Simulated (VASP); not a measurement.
# FeAs (Westerveldite) with PBEsol + U: from relaxation to properties, part 3 of 9

How well does PBEsol + U reproduce what experiment finds for FeAs (Westerveldite)? The cell is relaxed first, and properties follow on it. The start is a cell from a database of measured crystal structures.

VASP 6.6.1; PBEsol, DFT+U (Fe d 3 eV), spin-polarised from a ferromagnetic start; plane waves and PAW (Fe, As).

Still holding for the runs below: The magnetic state follows from one typed start and may not be the lowest. Experiment finds antiferromagnetic order in this phase (below 69.6 K, arxiv:1012.5311), so this ferromagnetic run describes another state. The k-mesh is coarse for a metal.

So far, moment of the cell, from the last line of the log (μB): step 2 (full relaxation (PBEsol + U)) 10.5. The relaxed cell has a, b, c = 5.782, 3.420, 5.957 Å (conventional setting).

The database entry behind the starting cell differs from later determinations by our own check (old inner coordinates), so it need not match the best structure at ambient conditions.

## 3. Second relaxation

The basis stayed that of the start cell while the cell moved. A rerun from the cell reached resets it; the error of the finite cutoff stays. The mesh changes with the cell too.

Contents of INCAR:

```
SYSTEM = FeAs
PREC = Accurate
ENCUT = 400
EDIFF = 1E-06
NELM = 100
ISMEAR = 0
SIGMA = 0.05
LREAL = .FALSE.
ALGO = Normal
GGA = PS
NBANDS = 45
ISPIN = 2
MAGMOM = 3 3 3 3 0 0 0 0
LDAU = .TRUE.
LDAUTYPE = 2
LDAUL = 2 -1
LDAUU = 3 0
LDAUJ = 0 0
LDAUPRINT = 1
LASPH = .TRUE.
LMAXMIX = 4
LORBIT = 11
LWAVE = .FALSE.
LCHARG = .FALSE.
KPAR = 4
IBRION = 2
NSW = 60
ISIF = 3
EDIFFG = -0.01
```

Contents of POSCAR:

```
FeAs
1.0
    5.7818891105      0.0000000000      0.0000000000
    0.0000000000      3.4195543544      0.0000000000
    0.0000000000      0.0000000000      5.9569887237
Fe As
4 4
Direct
    0.9888492283      0.7500000000      0.1782351442
    0.0111507717      0.2500000000      0.8217648558
    0.5111507717      0.2500000000      0.6782351442
    0.4888492283      0.7500000000      0.3217648558
    0.8140286707      0.7500000000      0.5829177588
    0.1859713293      0.2500000000      0.4170822412
    0.6859713293      0.2500000000      0.0829177588
    0.3140286707      0.7500000000      0.9170822412
```

Contents of KPOINTS:

```
Automatic mesh
0
Gamma
4 6 4
0 0 0
```

Potentials, in the order of the species: Fe and As (PBE family, release 64).

Started as:

```
> mpirun -np 4 vasp_std
```

What it wrote:

```text
[banner, memory and clock lines left out]
running    4 mpi-ranks, on    1 nodes
 distrk:  each k-point on    1 cores,    4 groups
 distr:  one band on    1 cores,    1 groups

 POSCAR found type information on POSCAR FeAs
 POSCAR found :  2 types and       8 ions
 [... a notice as in an earlier step ...]

 LDA part: xc-table for (Slater+PW92), standard interpolation
 POSCAR, INCAR and KPOINTS ok, starting setup
 FFT: planning ... GRIDC
 FFT: planning ... GRID_SOFT
 FFT: planning ... GRID
 WAVECAR not read
 entering main loop
       N       E                     dE             d eps       ncg     rms          rms(c)
DAV:   1     0.355205238651E+03    0.35521E+03   -0.17558E+04  6480   0.100E+03
DAV:   2    -0.182219111481E+02   -0.37343E+03   -0.34863E+03  6515   0.269E+02
DAV:   3    -0.509488497742E+02   -0.32727E+02   -0.30373E+02  7554   0.939E+01
DAV:   4    -0.520971520066E+02   -0.11483E+01   -0.11348E+01  7972   0.168E+01
DAV:   5    -0.521196892054E+02   -0.22537E-01   -0.22520E-01  7544   0.214E+00    0.269E+01
DAV:   6    -0.552807394487E+02   -0.31611E+01   -0.58981E+01  8071   0.102E+02    0.354E+01
DAV:   7    -0.468912447781E+02    0.83895E+01   -0.21621E+01  7677   0.674E+01    0.857E+00
DAV:   8    -0.473244348255E+02   -0.43319E+00   -0.23238E+00  8640   0.729E+00    0.559E+00
DAV:   9    -0.472928221904E+02    0.31613E-01   -0.37968E-01  8284   0.647E+00    0.196E+00
DAV:  10    -0.473190165660E+02   -0.26194E-01   -0.10612E-01  8376   0.207E+00    0.100E+00
DAV:  11    -0.473415189483E+02   -0.22502E-01   -0.59112E-02  8284   0.179E+00    0.567E-01
DAV:  12    -0.473495809666E+02   -0.80620E-02   -0.13707E-02  8940   0.730E-01    0.382E-01
DAV:  13    -0.473558779545E+02   -0.62970E-02   -0.19466E-02  9880   0.821E-01    0.224E-01
DAV:  14    -0.473573855135E+02   -0.15076E-02   -0.60521E-03  9371   0.494E-01    0.105E-01
DAV:  15    -0.473577724029E+02   -0.38689E-03   -0.68960E-04  7314   0.191E-01    0.684E-02
DAV:  16    -0.473579560478E+02   -0.18364E-03   -0.27998E-04  9989   0.988E-02    0.407E-02
DAV:  17    -0.473580878653E+02   -0.13182E-03   -0.33728E-04  9555   0.912E-02    0.280E-02
DAV:  18    -0.473581432892E+02   -0.55424E-04   -0.13846E-04  8821   0.481E-02    0.162E-02
DAV:  19    -0.473581681117E+02   -0.24823E-04   -0.60744E-05  7799   0.380E-02    0.106E-02
DAV:  20    -0.473581768481E+02   -0.87364E-05   -0.27603E-05  6712   0.269E-02    0.690E-03
DAV:  21    -0.473581800495E+02   -0.32014E-05   -0.15731E-05  6248   0.195E-02    0.489E-03
DAV:  22    -0.473581814270E+02   -0.13774E-05   -0.41822E-06  4930   0.132E-02    0.254E-03
DAV:  23    -0.473581817750E+02   -0.34807E-06   -0.18120E-06  3963   0.758E-03
   1 F= -.47358182E+02 E0= -.47355625E+02  d E =-.473582E+02  mag=    10.2780
 curvature:   0.00 expect dE= 0.000E+00 dE for cont linesearch  0.000E+00
 trial: gam= 0.00000 g(F)=  0.139E-03 g(S)=  0.341E-02 ort = 0.000E+00 (trialstep = 0.100E+01)
 search vector abs. value=  0.355E-02
 bond charge predicted
       N       E                     dE             d eps       ncg     rms          rms(c)
DAV:   1    -0.473761199194E+02   -0.17938E-01   -0.31548E-01  7703   0.533E+00    0.114E+00
DAV:   2    -0.473764791213E+02   -0.35920E-03   -0.10804E-01  7529   0.497E+00    0.142E+00
DAV:   3    -0.473609716762E+02    0.15507E-01   -0.27102E-02  7642   0.276E+00    0.252E-01
DAV:   4    -0.473606295771E+02    0.34210E-03   -0.38830E-03  9600   0.395E-01    0.170E-01
DAV:   5    -0.473603249004E+02    0.30468E-03   -0.92903E-04  9351   0.273E-01    0.573E-02
DAV:   6    -0.473603272754E+02   -0.23750E-05   -0.71595E-05  8941   0.654E-02    0.279E-02
DAV:   7    -0.473603411793E+02   -0.13904E-04   -0.33142E-05  8207   0.301E-02    0.157E-02
DAV:   8    -0.473603488435E+02   -0.76642E-05   -0.11015E-05  7196   0.200E-02    0.104E-02
DAV:   9    -0.473603544780E+02   -0.56345E-05   -0.11249E-05  5568   0.179E-02    0.712E-03
DAV:  10    -0.473603577278E+02   -0.32498E-05   -0.13044E-05  6436   0.163E-02    0.401E-03
DAV:  11    -0.473603589716E+02   -0.12438E-05   -0.40068E-06  4672   0.882E-03    0.231E-03
DAV:  12    -0.473603595064E+02   -0.53480E-06   -0.15054E-06  3764   0.586E-03
   2 F= -.47360360E+02 E0= -.47357477E+02  d E =-.217773E-02  mag=    10.1975
[... from here on, the cycles between the ionic steps are left out ...]
   3 F= -.47360474E+02 E0= -.47357467E+02  d E =-.229226E-02  mag=    10.1764
   4 F= -.47361297E+02 E0= -.47358217E+02  d E =-.823386E-03  mag=    10.1650
   5 F= -.47361492E+02 E0= -.47358352E+02  d E =-.101752E-02  mag=    10.1589
   6 F= -.47361557E+02 E0= -.47358397E+02  d E =-.108285E-02  mag=    10.1590
   7 F= -.47361906E+02 E0= -.47358568E+02  d E =-.348769E-03  mag=    10.1324
   8 F= -.47361998E+02 E0= -.47358509E+02  d E =-.441334E-03  mag=    10.1147
   9 F= -.47362022E+02 E0= -.47358429E+02  d E =-.464807E-03  mag=    10.0754
  10 F= -.47362035E+02 E0= -.47358420E+02  d E =-.478324E-03  mag=    10.0945
  11 F= -.47362028E+02 E0= -.47358435E+02  d E =-.471261E-03  mag=    10.0870
  12 F= -.47362038E+02 E0= -.47358427E+02  d E =-.480696E-03  mag=    10.0915
 curvature:  -0.22 expect dE=-0.151E-04 dE for cont linesearch -0.433E-07
 trial: gam= 0.07367 g(F)=  0.520E-04 g(S)=  0.170E-04 ort =-0.111E-04 (trialstep = 0.156E+01)
 search vector abs. value=  0.707E-04
 bond charge predicted
       N       E                     dE             d eps       ncg     rms          rms(c)
DAV:   1    -0.473621329646E+02   -0.95419E-04   -0.46868E-03  7235   0.359E-01    0.671E-02
DAV:   2    -0.473621510056E+02   -0.18041E-04   -0.53659E-04  8567   0.286E-01    0.769E-02
DAV:   3    -0.473621059957E+02    0.45010E-04   -0.10745E-04  7711   0.160E-01    0.216E-02
DAV:   4    -0.473621029007E+02    0.30951E-05   -0.18767E-05  9365   0.250E-02    0.126E-02
DAV:   5    -0.473621013235E+02    0.15772E-05   -0.45758E-06  6147   0.196E-02    0.386E-03
DAV:   6    -0.473621016499E+02   -0.32643E-06   -0.74254E-07  3579   0.559E-03
  13 F= -.47362102E+02 E0= -.47358505E+02  d E =-.640637E-04  mag=    10.0938
 trial-energy change:   -0.000064  1 .order   -0.000067   -0.000106   -0.000028
 step:   2.1142(harm=  2.1142)  dis= 0.00179  next Energy=   -47.362110 (dE=-0.720E-04)
 reached required accuracy - stopping structural energy minimisation
```

Wall time 9.1 min (4 MPI ranks of AMD EPYC 9R14 (Zen 4), shared host); peak memory 1.3 GiB.

From OUTCAR (step 3):

```text
  LATTYP: Found a simple orthorhombic cell.
 ALAT       =     3.4195543544
 B/A-ratio  =     1.6908311760
 C/A-ratio  =     1.7420365657

 Found     36 irreducible k-points:

   k-points           NKPTS =     36   k-points in BZ     NKDIM =     36   number of bands    NBANDS=     45

   dimension x,y,z NGX =    40 NGY =   24 NGZ =   40
   dimension x,y,z NGXF=    80 NGYF=   48 NGZF=   80

   ENCUT  =  400.0 eV  29.40 Ry    5.42 a.u.   9.43  5.58  9.71*2*pi/ulx,y,z

   NELECT =      52.0000    total number of electrons

atom =   1  type =  1  l = 2

 onsite density matrix

spin component  1

  0.8746 -0.0089  0.0000  0.0000  0.0000
 -0.0089  0.8994  0.0000 -0.0000 -0.0000
  0.0000  0.0000  0.9221  0.0139 -0.0033
  0.0000 -0.0000  0.0139  0.9041  0.0123
  0.0000 -0.0000 -0.0033  0.0123  0.9297

spin component  2

  0.5961 -0.1509 -0.0000 -0.0000 -0.0000
 -0.1509  0.5541 -0.0000  0.0000  0.0000
 -0.0000 -0.0000  0.2242 -0.0094 -0.0618
 -0.0000  0.0000 -0.0094  0.2426  0.0147
 -0.0000  0.0000 -0.0618  0.0147  0.2074

 occupancies and eigenvectors

  o =  0.1532  v =  0.0000  0.0000  0.0000  0.0000  0.0000  0.0000  0.0000 -0.6512  0.0554 -0.7569      0.0000  0.0000  0.0000  0.0000  0.0000  0.0000  0.0000  0.0000  0.0000  0.0000
  o =  0.2362  v =  0.0000  0.0000  0.0000  0.0000  0.0000  0.0000  0.0000 -0.3146 -0.9273  0.2028      0.0000  0.0000  0.0000  0.0000  0.0000  0.0000  0.0000  0.0000  0.0000  0.0000
  o =  0.2848  v =  0.0000  0.0000  0.0000  0.0000  0.0000  0.0000 -0.0000  0.6906 -0.3702 -0.6213      0.0000  0.0000  0.0000  0.0000  0.0000  0.0000  0.0000  0.0000  0.0000  0.0000
  o =  0.4227  v =  0.0000  0.0000  0.0000  0.0000  0.0000  0.6566  0.7542  0.0000  0.0000  0.0000      0.0000  0.0000  0.0000  0.0000  0.0000  0.0000  0.0000  0.0000  0.0000  0.0000
  o =  0.7275  v =  0.0000  0.0000  0.0000  0.0000  0.0000 -0.7542  0.6566  0.0000  0.0000  0.0000      0.0000  0.0000  0.0000  0.0000  0.0000  0.0000  0.0000  0.0000  0.0000  0.0000
  o =  0.8717  v = -0.9518 -0.3068  0.0000  0.0000  0.0000  0.0000  0.0000  0.0000  0.0000  0.0000      0.0000  0.0000  0.0000  0.0000  0.0000  0.0000  0.0000  0.0000  0.0000  0.0000
  o =  0.8925  v =  0.0000  0.0000  0.4311 -0.8453  0.3157  0.0000  0.0000  0.0000  0.0000  0.0000      0.0000  0.0000  0.0000  0.0000  0.0000  0.0000  0.0000  0.0000  0.0000  0.0000
  o =  0.9023  v =  0.3068 -0.9518  0.0000  0.0000  0.0000  0.0000  0.0000  0.0000  0.0000  0.0000      0.0000  0.0000  0.0000  0.0000  0.0000  0.0000  0.0000  0.0000  0.0000  0.0000
  o =  0.9283  v =  0.0000  0.0000  0.8601  0.2793 -0.4268  0.0000  0.0000  0.0000  0.0000  0.0000      0.0000  0.0000  0.0000  0.0000  0.0000  0.0000  0.0000  0.0000  0.0000  0.0000
  o =  0.9353  v =  0.0000 -0.0000 -0.2726 -0.4555 -0.8474  0.0000  0.0000  0.0000  0.0000  0.0000      0.0000  0.0000  0.0000  0.0000  0.0000  0.0000  0.0000  0.0000  0.0000  0.0000

atom =   2  type =  1  l = 2

 onsite density matrix

spin component  1

  0.8746 -0.0089 -0.0000  0.0000 -0.0000
 -0.0089  0.8994  0.0000  0.0000 -0.0000
 -0.0000  0.0000  0.9221  0.0139 -0.0033
  0.0000  0.0000  0.0139  0.9041  0.0123
 -0.0000 -0.0000 -0.0033  0.0123  0.9297

spin component  2

  0.5961 -0.1509  0.0000 -0.0000 -0.0000
 -0.1509  0.5541 -0.0000 -0.0000  0.0000
  0.0000 -0.0000  0.2242 -0.0094 -0.0618
 -0.0000 -0.0000 -0.0094  0.2426  0.0147
 -0.0000  0.0000 -0.0618  0.0147  0.2074

 occupancies and eigenvectors

  o =  0.1532  v =  0.0000  0.0000  0.0000  0.0000  0.0000  0.0000 -0.0000  0.6512 -0.0554  0.7569      0.0000  0.0000  0.0000  0.0000  0.0000  0.0000  0.0000  0.0000  0.0000  0.0000
  o =  0.2362  v =  0.0000  0.0000  0.0000  0.0000  0.0000  0.0000  0.0000 -0.3146 -0.9273  0.2028      0.0000  0.0000  0.0000  0.0000  0.0000  0.0000  0.0000  0.0000  0.0000  0.0000
  o =  0.2848  v =  0.0000  0.0000  0.0000  0.0000  0.0000  0.0000  0.0000  0.6906 -0.3702 -0.6213      0.0000  0.0000  0.0000  0.0000  0.0000  0.0000  0.0000  0.0000  0.0000  0.0000
  o =  0.4227  v =  0.0000  0.0000  0.0000  0.0000  0.0000  0.6566  0.7542 -0.0000  0.0000  0.0000      0.0000  0.0000  0.0000  0.0000  0.0000  0.0000  0.0000  0.0000  0.0000  0.0000
  o =  0.7275  v =  0.0000  0.0000  0.0000  0.0000  0.0000 -0.7542  0.6566 -0.0000  0.0000  0.0000      0.0000  0.0000  0.0000  0.0000  0.0000  0.0000  0.0000  0.0000  0.0000  0.0000
  o =  0.8717  v = -0.9518 -0.3068 -0.0000  0.0000 -0.0000  0.0000  0.0000  0.0000  0.0000  0.0000      0.0000  0.0000  0.0000  0.0000  0.0000  0.0000  0.0000  0.0000  0.0000  0.0000
  o =  0.8925  v =  0.0000  0.0000 -0.4311  0.8453 -0.3157  0.0000  0.0000  0.0000  0.0000  0.0000      0.0000  0.0000  0.0000  0.0000  0.0000  0.0000  0.0000  0.0000  0.0000  0.0000
  o =  0.9023  v =  0.3068 -0.9518 -0.0000  0.0000 -0.0000  0.0000  0.0000  0.0000  0.0000  0.0000      0.0000  0.0000  0.0000  0.0000  0.0000  0.0000  0.0000  0.0000  0.0000  0.0000
  o =  0.9283  v =  0.0000  0.0000 -0.8601 -0.2793  0.4268  0.0000  0.0000  0.0000  0.0000  0.0000      0.0000  0.0000  0.0000  0.0000  0.0000  0.0000  0.0000  0.0000  0.0000  0.0000
  o =  0.9353  v =  0.0000  0.0000  0.2726  0.4555  0.8474  0.0000  0.0000  0.0000  0.0000  0.0000      0.0000  0.0000  0.0000  0.0000  0.0000  0.0000  0.0000  0.0000  0.0000  0.0000

atom =   3  type =  1  l = 2

 onsite density matrix

spin component  1

[...]
o =  0.2848  v =  0.0000  0.0000  0.0000  0.0000  0.0000  0.0000  0.0000  0.6906  0.3702 -0.6213      0.0000  0.0000  0.0000  0.0000  0.0000  0.0000  0.0000  0.0000  0.0000  0.0000
  o =  0.4227  v =  0.0000  0.0000  0.0000  0.0000  0.0000 -0.6566  0.7542 -0.0000 -0.0000  0.0000      0.0000  0.0000  0.0000  0.0000  0.0000  0.0000  0.0000  0.0000  0.0000  0.0000
  o =  0.7275  v =  0.0000  0.0000  0.0000  0.0000  0.0000 -0.7542 -0.6566  0.0000  0.0000 -0.0000      0.0000  0.0000  0.0000  0.0000  0.0000  0.0000  0.0000  0.0000  0.0000  0.0000
  o =  0.8717  v = -0.9518  0.3068  0.0000  0.0000 -0.0000  0.0000  0.0000  0.0000  0.0000  0.0000      0.0000  0.0000  0.0000  0.0000  0.0000  0.0000  0.0000  0.0000  0.0000  0.0000
  o =  0.8925  v =  0.0000 -0.0000  0.4311  0.8453  0.3157  0.0000  0.0000  0.0000  0.0000  0.0000      0.0000  0.0000  0.0000  0.0000  0.0000  0.0000  0.0000  0.0000  0.0000  0.0000
  o =  0.9023  v = -0.3068 -0.9518 -0.0000 -0.0000  0.0000  0.0000  0.0000  0.0000  0.0000  0.0000      0.0000  0.0000  0.0000  0.0000  0.0000  0.0000  0.0000  0.0000  0.0000  0.0000
  o =  0.9283  v =  0.0000 -0.0000  0.8601 -0.2793 -0.4268  0.0000  0.0000  0.0000  0.0000  0.0000      0.0000  0.0000  0.0000  0.0000  0.0000  0.0000  0.0000  0.0000  0.0000  0.0000
  o =  0.9353  v =  0.0000  0.0000  0.2726 -0.4555  0.8474  0.0000  0.0000  0.0000  0.0000  0.0000      0.0000  0.0000  0.0000  0.0000  0.0000  0.0000  0.0000  0.0000  0.0000  0.0000

 E-fermi :   6.8557

 spin component 1
 k-point     1 :       0.0000    0.0000    0.0000
  band No.  band energies     occupation
    ...
     26       3.9591      1.00000
     27       4.1366      1.00000
     28       4.8028      1.00000
     29       5.3511      1.00000
     30       5.7168      1.00000
     31       8.5876      0.00000
     32       8.8190      0.00000
     33       8.9960      0.00000
     34       9.2000      0.00000
     35       9.2749      0.00000
    ...

 k-point     2 :       0.2500    0.0000    0.0000
  band No.  band energies     occupation
    ...
     25       3.9444      1.00000
     26       3.9475      1.00000
     27       3.9676      1.00000
     28       5.5956      1.00000
     29       5.9598      1.00000
     30       6.8639      0.40857
     31       7.1633      0.00000
     32       8.4848      0.00000
     33       8.6693      0.00000
     34       9.0364      0.00000
    ...

 k-point     3 :       0.5000    0.0000    0.0000
  band No.  band energies     occupation
    ...
     24       3.5063      1.00000
     25       3.9766      1.00000
     26       3.9766      1.00000
     27       5.0243      1.00000
     28       5.0243      1.00000
     29       7.2208      0.00000
     30       7.2208      0.00000
     31       7.2421      0.00000
     32       7.2421      0.00000
     33       8.5885      0.00000
    ...

 k-point     4 :       0.0000    0.1667    0.0000
  band No.  band energies     occupation
    ...
     27       4.3538      1.00000
     28       4.4172      1.00000
     29       5.5363      1.00000
     30       5.7497      1.00000
     31       6.6021      1.00000
     32       7.4253      0.00000
     33       8.0514      0.00000
     34       8.9854      0.00000
     35       9.0355      0.00000
     36       9.9490      0.00000
    ...

  Total       -0.0230621     -0.0200298     -0.0178725      0.0000000      0.0000000      0.0000000
  in kB       -0.3167176     -0.2750751     -0.2454475      0.0000000      0.0000000      0.0000000
  external PRESSURE =      -0.2790801 kB  Pullay stress =       0.0000000 kB

  energy-cutoff  :      400.00
  volume of cell :      116.66
      direct lattice vectors                 reciprocal lattice vectors
     5.785784436  0.000000000  0.000000000     0.172837411  0.000000000  0.000000000
    -0.000000000  3.376921369  0.000000000    -0.000000000  0.296127712  0.000000000
     0.000000000  0.000000000  5.971090130     0.000000000  0.000000000  0.167473607

 POSITION                                       TOTAL-FORCE (eV/Angst)
 -----------------------------------------------------------------------------------
      5.72787      2.53269      1.06143        -0.003934     -0.000000      0.003628
      0.05792      0.84423      4.90966         0.003934      0.000000     -0.003628
      2.95081      0.84423      4.04698         0.003934      0.000000      0.003628
      2.83498      2.53269      1.92411        -0.003934     -0.000000     -0.003628
      4.71025      2.53269      3.47798         0.000219      0.000000     -0.006464
      1.07553      0.84423      2.49311        -0.000219     -0.000000      0.006464
      3.96842      0.84423      0.49243        -0.000219     -0.000000     -0.006464
      1.81736      2.53269      5.47866         0.000219      0.000000      0.006464
 -----------------------------------------------------------------------------------
    total drift:                                0.000000      0.000000      0.000000

  FREE ENERGIE OF THE ION-ELECTRON SYSTEM (eV)
  ---------------------------------------------------
  free  energy   TOTEN  =       -47.3621016499 eV

  energy  without entropy=      -47.3549081913  energy(sigma->0) =      -47.35850492

 total charge
# of ion       s       p       d       tot
------------------------------------------
    1        0.385   0.471   6.326   7.182
    2        0.385   0.471   6.326   7.182
    3        0.385   0.471   6.326   7.182
    4        0.385   0.471   6.326   7.182
    5        1.248   1.480   0.074   2.801
    6        1.248   1.480   0.074   2.801
    7        1.248   1.480   0.074   2.801
    8        1.248   1.480   0.074   2.801
--------------------------------------------------
tot          6.530   7.803  25.600  39.934

 magnetization (x)
# of ion       s       p       d       tot
------------------------------------------
    1        0.018   0.005   2.705   2.728
    2        0.018   0.005   2.705   2.728
    3        0.018   0.005   2.705   2.728
    4        0.018   0.005   2.705   2.728
    5        0.025  -0.128  -0.004  -0.107
    6        0.025  -0.128  -0.004  -0.107
    7        0.025  -0.128  -0.004  -0.107
    8        0.025  -0.128  -0.004  -0.107
--------------------------------------------------
tot          0.175  -0.492  10.801  10.484

[... 3 parts as in an earlier step ...]

[... 11 further parts left out ...]
```

Relaxation path:

```tsv
step	energy less that of the first step (eV)	largest force (eV/Å)	pressure (GPa)	volume (Å³)
1	0.0000	0.0248	-0.48	117.78
2	-0.0022	0.0186	0.05	117.03
3	-0.0023	0.0218	0.17	116.86
4	-0.0031	0.0232	0.03	116.93
5	-0.0033	0.0300	-0.14	117.03
6	-0.0034	0.0243	-0.10	116.99
7	-0.0037	0.0186	-0.02	116.83
8	-0.0038	0.0168	0.00	116.74
9	-0.0038	0.0150	0.02	116.55
10	-0.0039	0.0162	-0.01	116.64
11	-0.0038	0.0147	0.04	116.59
12	-0.0039	0.0161	0.02	116.63
13	-0.0039	0.0065	-0.03	116.66
```

```tsv
conventional cell, symmetrised	before	after	change
a (Å)	5.782	5.786	+0.1 %
b (Å)	3.420	3.377	-1.2 %
c (Å)	5.957	5.971	+0.2 %
volume (Å³/atom)	14.72	14.58	-0.9 %
```

Final coordinates:

```cif
data_structure
_symmetry_space_group_name_H-M 'P 1'
_symmetry_Int_Tables_number 1
_cell_length_a 5.7858
_cell_length_b 3.3769
_cell_length_c 5.9711
_cell_angle_alpha 90.000
_cell_angle_beta 90.000
_cell_angle_gamma 90.000
_cell_volume 116.66
loop_
_atom_site_label
_atom_site_type_symbol
_atom_site_fract_x
_atom_site_fract_y
_atom_site_fract_z
_atom_site_occupancy
Fe1 Fe 0.98999 0.75000 0.17776 1
Fe2 Fe 0.01001 0.25000 0.82224 1
Fe3 Fe 0.51001 0.25000 0.67776 1
Fe4 Fe 0.48999 0.75000 0.32224 1
As5 As 0.81411 0.75000 0.58247 1
As6 As 0.18589 0.25000 0.41753 1
As7 As 0.68589 0.25000 0.08247 1
As8 As 0.31411 0.75000 0.91753 1
```

This step gave:

```
irreducible k-points                              : 36
free energy (TOTEN)                               : -47.36 eV
energy at zero smearing                           : -47.36 eV
Fermi energy                                      : 6.856 eV
pressure                                          : -0.02791 GPa
moment of the cell, from the last line of the log : 10.09 μB
SCF cycles over all ionic steps                   : 135
```

Spin moment in the PAW sphere by atom:

```tsv
atom	spin moment in the PAW sphere (μB)
Fe1	2.73
Fe2	2.73
Fe3	2.73
Fe4	2.73
As5	-0.11
As6	-0.11
As7	-0.11
As8	-0.11
```

It ends with a largest force of 0.006 eV/Å and a pressure of -0.03 GPa.

(Part 3 of 9 ends here.)

[Lines on the potential files, build, host, timing and source positions are cut from VASP's logs without a mark.]

[Logs are printed without paths, hosts, clocks, repeated set-up lines and the standing remarks that a program may print on its own settings, such as how far it seeks lower states.]

[Hosts, paths, dates, database ids (printed as entryN), source tags and the programs' standing remarks are cut or masked in the printed files.]

[A measured line is paired with the nearest computed mode of its activity, which favours agreement.]

[In band tables of VASP the shares of atoms and orbitals are scaled to a sum of 1 inside the atoms' spheres.]
